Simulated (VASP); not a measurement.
# Sb2Au (Fm-3m) in VASP: relaxation of cell and atoms with r2SCAN

Aim: the relaxation of cell and atoms of Sb2Au with r2SCAN.

Program: VASP 6.6.1. These are calculated values, not measurements. Logs are shortened: lines on timing, memory, paths and dates and some standing lists are left out, and cuts for length are marked.

### 1 The cell of the first run

Symmetry: Fm-3m, No. 225, cubic system. Conventional cell: a = 6.837 Å, b = 6.837 Å, c = 6.837 Å, α = 90.00°, β = 90.00°, γ = 90.00°. Within 3.9 Å of Sb (site symmetry -43m) lie 4 Au at 2.96 Å and 6 Sb at 3.42 Å. Within 3.9 Å of Au (site symmetry m-3m) lie 8 Sb at 2.96 Å.

### 2 Relaxation of cell and atoms, r2SCAN

POSCAR reads:

```
Sb2Au
1.0
    0.0000000000      3.4187275437      3.4187275437
    3.4187275437      0.0000000000      3.4187275437
    3.4187275437      3.4187275437      0.0000000000
Sb Au
2 1
Direct
    0.2500000000      0.2500000000      0.2500000000
    0.7500000000      0.7500000000      0.7500000000
    0.0000000000      0.0000000000      0.0000000000
```

INCAR.step1 reads:

```
SYSTEM = Sb2Au
  ALGO = Normal
  EDIFF = 1E-4
  ENCUT = 600
  GGA = PE
  ISMEAR = 0
  LASPH = .True.
  LCHARG = .False.
  LREAL = .False.
  LWAVE = .True.
  NELM = 100
  PREC = Accurate
  SIGMA = 0.1
```

INCAR.step2 reads:

```
SYSTEM = Sb2Au
  ALGO = Normal
  EDIFF = 1E-6
  EDIFFG = -0.005
  ENCUT = 600
  IBRION = 2
  ISIF = 3
  ISMEAR = 0
  ISTART = 1
  LASPH = .True.
  LCHARG = .False.
  LMIXTAU = .True.
  LREAL = .False.
  LWAVE = .False.
  METAGGA = R2SCAN
  NELM = 100
  NSW = 100
  PREC = Accurate
  SIGMA = 0.1
```

KPOINTS reads:

```
k-points
0
Gamma
  10 10 10
  0 0 0
```

Potentials or basis: VASP PAW PBE potentials, release 64 (Sb, Au).

The run is started by

```console
cat potpaw_PBE.64/Sb/POTCAR potpaw_PBE.64/Au/POTCAR > POTCAR
cp INCAR.step1 INCAR
mpirun -np 1 vasp_std > vasp.out
cp INCAR.step2 INCAR
mpirun -np 1 vasp_std > vasp.out
```

OUTCAR:

```text
SYSTEM = Sb2Au
   EDIFF = 1E-6
   EDIFFG = -0.005
   ENCUT = 600
   IBRION = 2
   ISIF = 3
   ISMEAR = 0
   ISTART = 1
   LASPH = .True.
   LREAL = .False.
   METAGGA = R2SCAN
   NELM = 100
   NSW = 100
   PREC = Accurate

 ion  position               nearest neighbor table
   1  0.250  0.250  0.250-   3 2.96   3 2.96   3 2.96   3 2.96   2 3.42   2 3.42   2 3.42   2 3.42
                             2 3.42   2 3.42
   2  0.750  0.750  0.750-   3 2.96   3 2.96   3 2.96   3 2.96   1 3.42   1 3.42   1 3.42   1 3.42
                             1 3.42   1 3.42
   3  0.000  0.000  0.000-   2 2.96   2 2.96   2 2.96   1 2.96   2 2.96   1 2.96   1 2.96   1 2.96

  LATTYP: Found a face centered cubic cell.
 ALAT       =     6.8374550874

  Lattice vectors:

 A1 = (   0.0000000000,   3.4187275437,   3.4187275437)
 A2 = (   3.4187275437,   0.0000000000,   3.4187275437)
 A3 = (   3.4187275437,   3.4187275437,   0.0000000000)

Analysis of symmetry for initial positions (statically):
=====================================================================
 Subroutine PRICEL returns:
 Original cell was already a primitive cell.

 Routine SETGRP: Setting up the symmetry group for a
 face centered cubic supercell.

 Subroutine GETGRP returns: Found 48 space group operations
 (whereof 48 operations were pure point group operations)
 out of a pool of 48 trial point group operations.

The static configuration has the point symmetry O_h .

Analysis of symmetry for dynamics (positions and initial velocities):
=====================================================================
 Subroutine PRICEL returns:
 Original cell was already a primitive cell.

 Routine SETGRP: Setting up the symmetry group for a
 face centered cubic supercell.

 Subroutine GETGRP returns: Found 48 space group operations
 (whereof 48 operations were pure point group operations)
 out of a pool of 48 trial point group operations.

The dynamic configuration has the point symmetry O_h .

 Subroutine INISYM returns: Found 48 space group operations
 (whereof 48 operations are pure point group operations),
 and found     1 'primitive' translations

----------------------------------------------------------------------------------------

                                     Primitive cell

  volume of cell :      79.9141

  direct lattice vectors                    reciprocal lattice vectors
     0.000000000  3.418727544  3.418727544    -0.146253246  0.146253246  0.146253246
     3.418727544  0.000000000  3.418727544     0.146253246 -0.146253246  0.146253246
     3.418727544  3.418727544  0.000000000     0.146253246  0.146253246 -0.146253246

  length of vectors
     4.834810858  4.834810858  4.834810858     0.253318053  0.253318053  0.253318053

  position of ions in fractional coordinates (direct lattice)
     0.250000000  0.250000000  0.250000000
     0.750000000  0.750000000  0.750000000
     0.000000000  0.000000000  0.000000000

  ion indices of the primitive-cell ions
   primitive index   ion index
                 1           1
                 2           2
                 3           3

----------------------------------------------------------------------------------------

 KPOINTS: k-points

Automatic generation of k-mesh.
 Grid dimensions read from file:
 generate k-points for:   10   10   10

 Generating k-lattice:

  Cartesian coordinates                     Fractional coordinates (reciprocal lattice)
    -0.014625325  0.014625325  0.014625325     0.100000000  0.000000000  0.000000000
     0.014625325 -0.014625325  0.014625325     0.000000000  0.100000000  0.000000000
     0.014625325  0.014625325 -0.014625325     0.000000000  0.000000000  0.100000000

  Length of vectors
     0.025331805  0.025331805  0.025331805

  Shift w.r.t. Gamma in fractional coordinates (k-lattice)
     0.000000000  0.000000000  0.000000000

 Subroutine IBZKPT returns following result:
 ===========================================

 Found     47 irreducible k-points:

 Following reciprocal coordinates:
            Coordinates               Weight
  0.000000  0.000000  0.000000      1.000000
  0.100000  0.000000  0.000000      8.000000
  0.200000  0.000000  0.000000      8.000000
  0.300000  0.000000  0.000000      8.000000
  0.400000  0.000000  0.000000      8.000000
  0.500000  0.000000  0.000000      4.000000
[... 16 lines left out ...]
  0.300000  0.300000  0.000000      6.000000
  0.400000  0.300000  0.000000     24.000000
 [... further k-points ...]
   k-points           NKPTS =     47   k-points in BZ     NKDIM =     47   number of bands    NBANDS=     14
   number of dos      NEDOS =    301   number of ions     NIONS =      3
   total plane-waves  NPLWV =  64000
   dimension x,y,z NGX =    40 NGY =   40 NGZ =   40
   dimension x,y,z NGXF=    80 NGYF=   80 NGZF=   80
   ions per type =               2   1
   NGX,Y,Z   is equivalent  to a cutoff of  13.75, 13.75, 13.75 a.u.
   NGXF,Y,Z  is equivalent  to a cutoff of  27.51, 27.51, 27.51 a.u.
 SYSTEM =  Sb2Au
   PREC   = accura    normal or accurate (medium, high low for compatibility)
   ISTART =      1    job   : 0-new  1-cont  2-samecut
   ICHARG =      0    charge: 1-file 2-atom 10-const
   ISPIN  =      1    spin polarized calculation?
   LNONCOLLINEAR =      F non collinear calculations
   LSORBIT =      F    spin-orbit coupling
   LASPH  =      T    aspherical Exc in radial PAW
   ENCUT  =  600.0 eV  44.10 Ry    6.64 a.u.   9.66  9.66  9.66*2*pi/ulx,y,z
   NELM   =    100;   NELMIN=  2; NELMDL=  0     # of ELM steps
   EDIFF  = 0.1E-05   stopping-criterion for ELM
   LREAL  =      F    real-space projection
   EDIFFG = -.5E-02   stopping-criterion for IOM
   NSW    =    100    number of steps for IOM
   IBRION =      2    ionic relax: 0-MD 1-quasi-New 2-CG
   NFREE  =      1    steps in history (QN), initial steepest desc. (CG)
   ISIF   =      3    stress and relaxation
   ISYM   =      2    0-nonsym 1-usesym 2-fastsym
   POTIM  = 0.5000    time-step for ionic-motion
   TEBEG  =    0.0;   TEEND  =   0.0 temperature during run
   PSTRESS=    0.0 pullay stress
   NELECT =      21.0000    total number of electrons
   NUPDOWN=      -1.0000    fix difference up-down
   EMIN   =  10.00;   EMAX   =-10.00  energy-range for DOS
   EFERMI =   0.00;   METHOD = LEGACY
   ISMEAR =     0;   SIGMA  =   0.10  broadening in eV -4-tet -1-fermi 0-gaus
   EFERMI_NEDOS =   21; number of points for ismear=-14 and -15
   IALGO  =     38    algorithm
   IMIX   =      4    mixing-type and parameters
     AMIX     =   0.40;   BMIX     =  1.00
     AMIX_MAG =   1.60;   BMIX_MAG =  1.00
  volume/ion in A,a.u.               =      26.64       179.76
  Fermi-wavevector in a.u.,A,eV,Ry     =   1.048593  1.981553 14.960236  1.099546
  Thomas-Fermi vector in A             =   2.183521
   LORBIT       =      0    0 simple, 1 ext, 2 COOP (PROOUT), +10 PAW based schemes
   METAGGA = R2SCAN    functional components
   LHFCALC =     F    Hartree Fock is set to
   AEXX    =    0.0000 exact exchange contribution
   IVDW    =     0    specifies the selected vdW correction
   LEPSILON=     F    determine dielectric tensor
   LRPA    =     F    only Hartree local field effects (RPA)
 conjugate gradient relaxation of ions
 non-spin polarized calculation
 Gauss-broadening in eV      SIGMA  =   0.10
  energy-cutoff  :      600.00
  volume of cell :       79.91
 maximum number of plane-waves:      2701
   NGX = 19   NGY = 19   NGZ = 19

--------------------------------------- Ionic step        1  -------------------------------------------

 number of electron      21.0000001 magnetization

 Free energy of the ion-electron system (eV)
  ---------------------------------------------------
  ext. energy  EPLUGINS =         0.00000000
  ---------------------------------------------------
  free energy    TOTEN  =      -101.54475167 eV

  energy without entropy =     -101.53410269  energy(sigma->0) =     -101.53942718

------------------------ aborting loop because EDIFF is reached ----------------------------------------

  FORCE on cell =-STRESS in cart. coord.  units (eV):
  Direction    XX          YY          ZZ          XY          YZ          ZX
  --------------------------------------------------------------------------------------
  -------------------------------------------------------------------------------------
  Total       -0.0646754     -0.0646754     -0.0646754      0.0000000      0.0000000     -0.0000000
  in kB       -1.2966601     -1.2966601     -1.2966601      0.0000000      0.0000000     -0.0000000
  external PRESSURE =      -1.2966601 kB  Pullay stress =       0.0000000 kB
[... 59 lines left out ...]
  energy  without entropy=     -101.5341512458  energy(sigma->0) =     -101.53946212

--------------------------------------- Ionic step        3  -------------------------------------------

 number of electron      21.0000001 magnetization

 Free energy of the ion-electron system (eV)
  ---------------------------------------------------
  ext. energy  EPLUGINS =         0.00000000
  ---------------------------------------------------
  free energy    TOTEN  =      -101.54481062 eV

  energy without entropy =     -101.53417841  energy(sigma->0) =     -101.53949451

 E-fermi :   7.6219     XC(G=0): -10.7079

 val. band max:        7.6189449196   @ k =  -0.4000   0.4000   0.2000
 cond. band min:       7.6429747727   @ k =   0.2000   0.1000   0.0000
 fundamental gap:      0.0240298531
 Fermi energy:         7.6218889902

 k-point     1 :       0.0000    0.0000    0.0000
  band No.  band energies     occupation
      1      -5.2697      2.00000
      2       0.5495      2.00000
      3       1.2202      2.00000
      4       1.2202      2.00000
      5       1.2202      2.00000
      6       2.4516      2.00000
      7       2.4516      2.00000
      8       7.2931      2.00000
      9       7.2931      2.00000
     10       7.2931      2.00000
     11       8.2386      0.00000
     12       8.2386      0.00000
     13       8.2386      0.00000
     14       9.0898      0.00000
[... 375 lines left out ...]
 k-point    24 :       0.4000    0.3000    0.0000
  band No.  band energies     occupation
      1      -3.7748      2.00000
      2      -1.8277      2.00000
      3       1.3308      2.00000
      4       1.7700      2.00000
      5       1.8038      2.00000
      6       2.5301      2.00000
      7       2.7517      2.00000
      8       3.4062      2.00000
      9       4.0296      2.00000
     10       4.4547      2.00000
     11       8.6679      0.00000
     12       9.9266      0.00000
     13      10.0708      0.00000
     14      10.2355      0.00000

 [... further k-points ...]
[... 5 lines left out ...]
  --------------------------------------------------------------------------------------
  -------------------------------------------------------------------------------------
  Total        0.0045050      0.0045050      0.0045050      0.0000000     -0.0000000     -0.0000000
  in kB        0.0904799      0.0904799      0.0904799      0.0000000     -0.0000000     -0.0000000
  external PRESSURE =       0.0904799 kB  Pullay stress =       0.0000000 kB
[... 18 lines left out ...]
  FREE ENERGIE OF THE ION-ELECTRON SYSTEM (eV)
  ---------------------------------------------------
  free  energy   TOTEN  =      -101.5448106219 eV

  energy  without entropy=     -101.5341784075  energy(sigma->0) =     -101.53949451

 reached required accuracy - stopping structural energy minimisation
```

Wall time 9.5 min (1 thread of Intel Xeon 6975P-C (Granite Rapids), shared host); peak memory 0.31 GiB.

Results:

```
Free energy                           : -101.5448 eV
Relaxed volume                        : 26.59 Å³/atom
Relaxed cell                          : a = 4.832 Å, b = 4.832 Å, c = 4.832 Å, α = 60.00°, β = 60.00°, γ = 60.00°
Space group after relaxing (to 0.1 Å) : Fm-3m (No. 225)
Energy gained by relaxing             : 0.0 meV/atom
Ionic steps                           : 3
Pressure after relaxing               : 0.0 GPa
Band gap on the k mesh                : zero (an odd number of electrons rules out a gap without spin polarisation)
```

Final structure:
```
CELL_PARAMETERS angstrom
0.00000 3.41671 3.41671
3.41671 0.00000 3.41671
3.41671 3.41671 0.00000
ATOMIC_POSITIONS crystal
Sb 0.25000 0.25000 0.25000
Sb 0.75000 0.75000 0.75000
Au 0.00000 0.00000 0.00000
```

Caveat: the PAW data sets were made with another functional, which shifts forces and pressure a little; spin-orbit coupling is left out, which moves the levels of the heavy elements; an odd number of electrons without spin polarisation forces a metal; a magnetic or distorted state may lie lower.

The gap in the log of VASP goes by the Fermi energy; the results here count the filled bands.